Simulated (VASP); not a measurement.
# VClO (Pmmn) in VASP: single point with r2SCAN+U

Aim: the single point of VClO with r2SCAN+U.

Program: VASP 6.6.1. These are calculated values, not measurements. Logs are shortened: lines on timing, memory, paths and dates and some standing lists are left out, and cuts for length are marked.

**1. The cell of the first run**

It takes space group Pmmn (No. 59, orthorhombic). The conventional cell has a = 3.284 Å, b = 3.761 Å, c = 7.871 Å, α = 90.00°, β = 90.00°, γ = 90.00°. V (site symmetry mm2) has 4 O at 1.96 to 2.07 Å and 2 Cl at 2.35 Å within 2.6 Å. Cl (site symmetry mm2) has 2 V at 2.35 Å and 1 O at 2.94 Å within 3.1 Å. O (site symmetry mm2) has 4 V at 1.96 to 2.07 Å and 4 O at 2.60 Å within 2.6 Å.

**2. Single point, r2SCAN+U, collinear spin, ferromagnetic start**

POSCAR

```
VClO
1.0
    3.7614493100      0.0000000000      0.0000000000
    0.0000000000      3.2838049500      0.0000000000
    0.0000000000      0.0000000000      7.8711809600
V Cl O
2 2 2
Direct
    0.0000000000      0.5000000000      0.1148000000
    0.5000000000      0.0000000000      0.8852000000
    0.0000000000      0.0000000000      0.3279000000
    0.5000000000      0.5000000000      0.6721000000
    0.0000000000      0.0000000000      0.9542000000
    0.5000000000      0.5000000000      0.0458000000
```

INCAR.step1

```
PREC = Accurate
ENCUT = 520
ISMEAR = 1
SIGMA = 0.0879
LREAL = False
LASPH = True
NELM = 150
ISPIN = 2
MAGMOM = 1.5 1.5 0 0 0 0
LMAXMIX = 4
LDAU = True
LDAUTYPE = 2
LDAUL = 2 -1 -1
LDAUU = 3.07 0 0
LDAUJ = 0 0 0
NBANDS = 39
GGA = PE
ALGO = Normal
EDIFF = 1E-4
LWAVE = True
LCHARG = False
```

INCAR.step2

```
PREC = Accurate
ENCUT = 520
EDIFF = 1E-6
ISMEAR = 1
SIGMA = 0.0879
LREAL = False
LASPH = True
NELM = 150
ALGO = Normal
ISIF = 2
LWAVE = False
LCHARG = False
ISPIN = 2
MAGMOM = 1.5 1.5 0 0 0 0
LORBIT = 11
LMAXMIX = 4
LDAU = True
LDAUTYPE = 2
LDAUL = 2 -1 -1
LDAUU = 3.07 0 0
LDAUJ = 0 0 0
LDAUPRINT = 1
METAGGA = R2SCAN
LMIXTAU = True
NBANDS = 39
ISTART = 1
```

KPOINTS

```
Automatic mesh
0
Gamma
  5 6 3
```

Potentials or basis: VASP PAW PBE potentials, release 64 (V_sv, Cl, O).

Launch:

```bash
$ cat potpaw_PBE.64/V_sv/POTCAR potpaw_PBE.64/Cl/POTCAR potpaw_PBE.64/O/POTCAR > POTCAR
$ cp INCAR.step1 INCAR
$ mpirun -np 1 vasp_std > vasp.out
$ cp INCAR.step2 INCAR
$ mpirun -np 1 vasp_std > vasp.out
```

OUTCAR:

```text
PREC = Accurate
   ENCUT = 520
   EDIFF = 1E-6
   ISMEAR = 1
   LREAL = False
   LASPH = True
   NELM = 150
   ISIF = 2
   ISPIN = 2
   LORBIT = 11
   METAGGA = R2SCAN
   ISTART = 1

 ion  position               nearest neighbor table
   1  0.000  0.500  0.115-   6 1.96   6 1.96   5 2.07   5 2.07   3 2.35   3 2.35
   2  0.500  0.000  0.885-   5 1.96   5 1.96   6 2.07   6 2.07   4 2.35   4 2.35
   3  0.000  0.000  0.328-   1 2.35   1 2.35
   4  0.500  0.500  0.672-   2 2.35   2 2.35
   5  0.000  0.000  0.954-   2 1.96   2 1.96   1 2.07   1 2.07
   6  0.500  0.500  0.046-   1 1.96   1 1.96   2 2.07   2 2.07

  LATTYP: Found a simple orthorhombic cell.
 ALAT       =     3.2838049500
 B/A-ratio  =     1.1454545466
 C/A-ratio  =     2.3969696982

  Lattice vectors:

 A1 = (   0.0000000000,  -3.2838049500,   0.0000000000)
 A2 = (   3.7614493100,   0.0000000000,   0.0000000000)
 A3 = (   0.0000000000,   0.0000000000,   7.8711809600)

Analysis of symmetry for initial positions (statically):
=====================================================================
 Subroutine PRICEL returns:
 Original cell was already a primitive cell.

 Routine SETGRP: Setting up the symmetry group for a
 simple orthorhombic supercell.

 Subroutine GETGRP returns: Found  8 space group operations
 (whereof  4 operations were pure point group operations)
 out of a pool of  8 trial point group operations.

The static configuration has the point symmetry C_2v.
 The point group associated with its full space group is D_2h.

Analysis of symmetry for dynamics (positions and initial velocities):
=====================================================================
 Subroutine PRICEL returns:
 Original cell was already a primitive cell.

 Routine SETGRP: Setting up the symmetry group for a
 simple orthorhombic supercell.

 Subroutine GETGRP returns: Found  8 space group operations
 (whereof  4 operations were pure point group operations)
 out of a pool of  8 trial point group operations.

The dynamic configuration has the point symmetry C_2v.
 The point group associated with its full space group is D_2h.

Analysis of structural, dynamic, and magnetic symmetry:
=====================================================================
 Subroutine PRICEL returns:
 Original cell was already a primitive cell.

 Routine SETGRP: Setting up the symmetry group for a
 simple orthorhombic supercell.

 Subroutine GETGRP returns: Found  8 space group operations
 (whereof  4 operations were pure point group operations)
 out of a pool of  8 trial point group operations.

The overall configuration has the point symmetry C_2v.
 The point group associated with its full space group is D_2h.

 Subroutine INISYM returns: Found  8 space group operations
 (whereof  4 operations are pure point group operations),
 and found     1 'primitive' translations

----------------------------------------------------------------------------------------

                                     Primitive cell

  volume of cell :      97.2238

  direct lattice vectors                    reciprocal lattice vectors
     3.761449310  0.000000000  0.000000000     0.265854972  0.000000000  0.000000000
     0.000000000  3.283804950  0.000000000     0.000000000  0.304524786  0.000000000
     0.000000000  0.000000000  7.871180960     0.000000000  0.000000000  0.127045739

  length of vectors
     3.761449310  3.283804950  7.871180960     0.265854972  0.304524786  0.127045739

  position of ions in fractional coordinates (direct lattice)
     0.000000000  0.500000000  0.114800000
     0.500000000  0.000000000  0.885200000
     0.000000000  0.000000000  0.327900000
     0.500000000  0.500000000  0.672100000
     0.000000000  0.000000000  0.954200000
     0.500000000  0.500000000  0.045800000

  ion indices of the primitive-cell ions
   primitive index   ion index
                 1           1
                 2           2
                 3           3
                 4           4
                 5           5
                 6           6

[... 112 lines left out ...]

atom =   1  type =  1  l = 2

 onsite density matrix

spin component  1

  0.9314  0.0000  0.0000  0.0000  0.0000
  0.0000  0.2043  0.0000  0.0000  0.0000
  0.0000  0.0000  0.8806  0.0000  0.1748
  0.0000  0.0000  0.0000  0.0985  0.0000
  0.0000  0.0000  0.1748  0.0000  0.2676

spin component  2

  0.0421  0.0000  0.0000  0.0000  0.0000
  0.0000  0.1661  0.0000  0.0000  0.0000
  0.0000  0.0000  0.0616  0.0000 -0.0563
  0.0000  0.0000  0.0000  0.0731  0.0000
  0.0000  0.0000 -0.0563  0.0000  0.1632

 occupancies and eigenvectors

  o =  0.0366  v =  0.0000  0.0000  0.0000  0.0000  0.0000  0.0000  0.0000 -0.9137  0.0000 -0.4064      0.0000  0.0000  0.0000  0.0000  0.0000  0.0000  0.0000  0.0000  0.0000  0.0000
  o =  0.0421  v =  0.0000  0.0000  0.0000  0.0000  0.0000  1.0000  0.0000  0.0000  0.0000  0.0000      0.0000  0.0000  0.0000  0.0000  0.0000  0.0000  0.0000  0.0000  0.0000  0.0000
  o =  0.0731  v =  0.0000  0.0000  0.0000  0.0000  0.0000  0.0000  0.0000  0.0000  1.0000  0.0000      0.0000  0.0000  0.0000  0.0000  0.0000  0.0000  0.0000  0.0000  0.0000  0.0000
  o =  0.0985  v =  0.0000  0.0000  0.0000 -1.0000  0.0000  0.0000  0.0000  0.0000  0.0000  0.0000      0.0000  0.0000  0.0000  0.0000  0.0000  0.0000  0.0000  0.0000  0.0000  0.0000
  o =  0.1661  v =  0.0000  0.0000  0.0000  0.0000  0.0000  0.0000  1.0000  0.0000  0.0000  0.0000      0.0000  0.0000  0.0000  0.0000  0.0000  0.0000  0.0000  0.0000  0.0000  0.0000
  o =  0.1883  v =  0.0000  0.0000  0.0000  0.0000  0.0000  0.0000  0.0000 -0.4064  0.0000  0.9137      0.0000  0.0000  0.0000  0.0000  0.0000  0.0000  0.0000  0.0000  0.0000  0.0000
  o =  0.2043  v =  0.0000  1.0000  0.0000  0.0000  0.0000  0.0000  0.0000  0.0000  0.0000  0.0000      0.0000  0.0000  0.0000  0.0000  0.0000  0.0000  0.0000  0.0000  0.0000  0.0000
  o =  0.2213  v =  0.0000  0.0000 -0.2563  0.0000  0.9666  0.0000  0.0000  0.0000  0.0000  0.0000      0.0000  0.0000  0.0000  0.0000  0.0000  0.0000  0.0000  0.0000  0.0000  0.0000
  o =  0.9269  v =  0.0000  0.0000 -0.9666  0.0000 -0.2563  0.0000  0.0000  0.0000  0.0000  0.0000      0.0000  0.0000  0.0000  0.0000  0.0000  0.0000  0.0000  0.0000  0.0000  0.0000
  o =  0.9314  v =  1.0000  0.0000  0.0000  0.0000  0.0000  0.0000  0.0000  0.0000  0.0000  0.0000      0.0000  0.0000  0.0000  0.0000  0.0000  0.0000  0.0000  0.0000  0.0000  0.0000

atom =   2  type =  1  l = 2

 onsite density matrix

spin component  1

  0.9314  0.0000  0.0000  0.0000  0.0000
  0.0000  0.2043  0.0000  0.0000  0.0000
  0.0000  0.0000  0.8806  0.0000  0.1748
  0.0000  0.0000  0.0000  0.0985  0.0000
  0.0000  0.0000  0.1748  0.0000  0.2676

spin component  2

  0.0421  0.0000  0.0000  0.0000  0.0000
  0.0000  0.1661  0.0000  0.0000  0.0000
  0.0000  0.0000  0.0616  0.0000 -0.0563
  0.0000  0.0000  0.0000  0.0731  0.0000
  0.0000  0.0000 -0.0563  0.0000  0.1632

 occupancies and eigenvectors

  o =  0.0366  v =  0.0000  0.0000  0.0000  0.0000  0.0000  0.0000  0.0000 -0.9137  0.0000 -0.4064      0.0000  0.0000  0.0000  0.0000  0.0000  0.0000  0.0000  0.0000  0.0000  0.0000
  o =  0.0421  v =  0.0000  0.0000  0.0000  0.0000  0.0000  1.0000  0.0000  0.0000  0.0000  0.0000      0.0000  0.0000  0.0000  0.0000  0.0000  0.0000  0.0000  0.0000  0.0000  0.0000
  o =  0.0731  v =  0.0000  0.0000  0.0000  0.0000  0.0000  0.0000  0.0000  0.0000  1.0000  0.0000      0.0000  0.0000  0.0000  0.0000  0.0000  0.0000  0.0000  0.0000  0.0000  0.0000
  o =  0.0985  v =  0.0000  0.0000  0.0000 -1.0000  0.0000  0.0000  0.0000  0.0000  0.0000  0.0000      0.0000  0.0000  0.0000  0.0000  0.0000  0.0000  0.0000  0.0000  0.0000  0.0000
  o =  0.1661  v =  0.0000  0.0000  0.0000  0.0000  0.0000  0.0000  1.0000  0.0000  0.0000  0.0000      0.0000  0.0000  0.0000  0.0000  0.0000  0.0000  0.0000  0.0000  0.0000  0.0000
  o =  0.1883  v =  0.0000  0.0000  0.0000  0.0000  0.0000  0.0000  0.0000 -0.4064  0.0000  0.9137      0.0000  0.0000  0.0000  0.0000  0.0000  0.0000  0.0000  0.0000  0.0000  0.0000
  o =  0.2043  v =  0.0000  1.0000  0.0000  0.0000  0.0000  0.0000  0.0000  0.0000  0.0000  0.0000      0.0000  0.0000  0.0000  0.0000  0.0000  0.0000  0.0000  0.0000  0.0000  0.0000
  o =  0.2213  v =  0.0000  0.0000 -0.2563  0.0000  0.9666  0.0000  0.0000  0.0000  0.0000  0.0000      0.0000  0.0000  0.0000  0.0000  0.0000  0.0000  0.0000  0.0000  0.0000  0.0000
  o =  0.9269  v =  0.0000  0.0000 -0.9666  0.0000 -0.2563  0.0000  0.0000  0.0000  0.0000  0.0000      0.0000  0.0000  0.0000  0.0000  0.0000  0.0000  0.0000  0.0000  0.0000  0.0000
  o =  0.9314  v =  1.0000  0.0000  0.0000  0.0000  0.0000  0.0000  0.0000  0.0000  0.0000  0.0000      0.0000  0.0000  0.0000  0.0000  0.0000  0.0000  0.0000  0.0000  0.0000  0.0000

 number of electron      51.9999979 magnetization       3.9999998

 Free energy of the ion-electron system (eV)
  ---------------------------------------------------
  ext. energy  EPLUGINS =         0.00000000
  ---------------------------------------------------
  free energy    TOTEN  =       -62.27087052 eV

  energy without entropy =      -62.27329008  energy(sigma->0) =      -62.27167704

 E-fermi :   3.1011     XC(G=0): -10.3839

 val. band max:        3.0736412045   @ k =   0.4000   0.5000   0.0000
 cond. band min:       5.3472586120   @ k =   0.4000   0.5000   0.3333
 fundamental gap:      2.2736174074
 Fermi energy:         3.1010706932

 spin component 1

 k-point     1 :       0.0000    0.0000    0.0000
  band No.  band energies     occupation
      1     -64.0851      1.00000
      2     -64.0607      1.00000
      3     -36.9836      1.00000
      4     -36.9192      1.00000
      5     -36.8900      1.00000
      6     -36.8344      1.00000
[... 973 lines left out ...]
     37      12.7548      0.00000
     38      12.7548      0.00000
 Fermi energy:         3.1010706932

 spin component 2

 k-point     1 :       0.0000    0.0000    0.0000
  band No.  band energies     occupation
      1     -61.8066      1.00000
      2     -61.7794      1.00000
      3     -34.9155      1.00000
      4     -34.8216      1.00000
      5     -34.7960      1.00000
      6     -34.6854      1.00000
[... 973 lines left out ...]
     37      13.3202      0.00000
     38      13.3202      0.00000
 [bands above 38 left out]

------------------------ aborting loop because EDIFF is reached ----------------------------------------

  FORCE on cell =-STRESS in cart. coord.  units (eV):
  Direction    XX          YY          ZZ          XY          YZ          ZX
  --------------------------------------------------------------------------------------
  -------------------------------------------------------------------------------------
  Total        4.7675449      5.0932025      4.2468224      0.0000000      0.0000000      0.0000000
  in kB       78.5656872     83.9322873     69.9845562      0.0000000      0.0000000      0.0000000
  external PRESSURE =      77.4941769 kB  Pullay stress =       0.0000000 kB

 VOLUME and BASIS-vectors are now :
 -----------------------------------------------------------------------------
  energy-cutoff  :      520.00
  volume of cell :       97.22
      direct lattice vectors                 reciprocal lattice vectors
     3.761449310  0.000000000  0.000000000     0.265854972  0.000000000  0.000000000
     0.000000000  3.283804950  0.000000000     0.000000000  0.304524786  0.000000000
     0.000000000  0.000000000  7.871180960     0.000000000  0.000000000  0.127045739

 POSITION                                       TOTAL-FORCE (eV/Angst)
 -----------------------------------------------------------------------------------
      0.00000      1.64190      0.90361         0.000000      0.000000      0.203925
      1.88072      0.00000      6.96757         0.000000      0.000000     -0.203925
      0.00000      0.00000      2.58096         0.000000      0.000000      0.653230
      1.88072      1.64190      5.29022         0.000000      0.000000     -0.653230
      0.00000      0.00000      7.51068         0.000000      0.000000     -0.109944
      1.88072      1.64190      0.36050         0.000000      0.000000      0.109944
 -----------------------------------------------------------------------------------
    total drift:                                0.000000      0.000000      0.000000

  FREE ENERGIE OF THE ION-ELECTRON SYSTEM (eV)
  ---------------------------------------------------
  free  energy   TOTEN  =       -62.2708705171 eV

  energy  without entropy=      -62.2732900766  energy(sigma->0) =      -62.27167704

 total charge

# of ion       s       p       d       tot
------------------------------------------
    1        2.221   6.225   2.862  11.308
    2        2.221   6.225   2.862  11.308
    3        1.610   3.609   0.000   5.219
    4        1.610   3.609   0.000   5.219
    5        1.565   3.578   0.000   5.143
    6        1.565   3.578   0.000   5.143
--------------------------------------------------
tot         10.793  26.825   5.724  43.342

 magnetization (x)

# of ion       s       p       d       tot
------------------------------------------
    1        0.021   0.015   1.871   1.908
    2        0.021   0.015   1.871   1.908
    3        0.000  -0.008   0.000  -0.007
    4        0.000  -0.008   0.000  -0.007
    5       -0.001   0.001   0.000   0.000
    6       -0.001   0.001   0.000   0.000
--------------------------------------------------
tot          0.042   0.016   3.742   3.801
```

Wall time 3.2 min (1 thread of Intel Xeon 6975P-C (Granite Rapids), shared host); peak memory 0.32 GiB.

Results:

```yaml
Free_energy: -62.2709 eV
Pressure: 7.7 GPa
Largest_force: 0.653 eV/Å
Band_gap_on_the_k_mesh: 2.27 eV (least direct gap 2.28 eV)
Net_moment: 4.00 μB per cell
Site_moments: V +1.91; Cl -0.01; O +0.00 μB
Valence_electrons_inside_the_program's_atomic_spheres: V 11.31; Cl 5.22; O 5.14
```

Forces on the atoms (eV/Å):
```
V    0.000  0.000  0.204
V    0.000  0.000 -0.204
Cl   0.000  0.000  0.653
Cl   0.000  0.000 -0.653
O    0.000  0.000 -0.110
O    0.000  0.000  0.110
```

Eigenvalues of the final occupation matrices:
```
    site  spin  trace               eigenvalues
site 1 d     1   2.38  0.10 0.20 0.22 0.93 0.93
site 1 d     2   0.51  0.04 0.04 0.07 0.17 0.19
site 2 d     1   2.38  0.10 0.20 0.22 0.93 0.93
site 2 d     2   0.51  0.04 0.04 0.07 0.17 0.19
```

Caveat: the cell stands under pressure; the PAW data sets were made with another functional, which shifts forces and pressure a little.
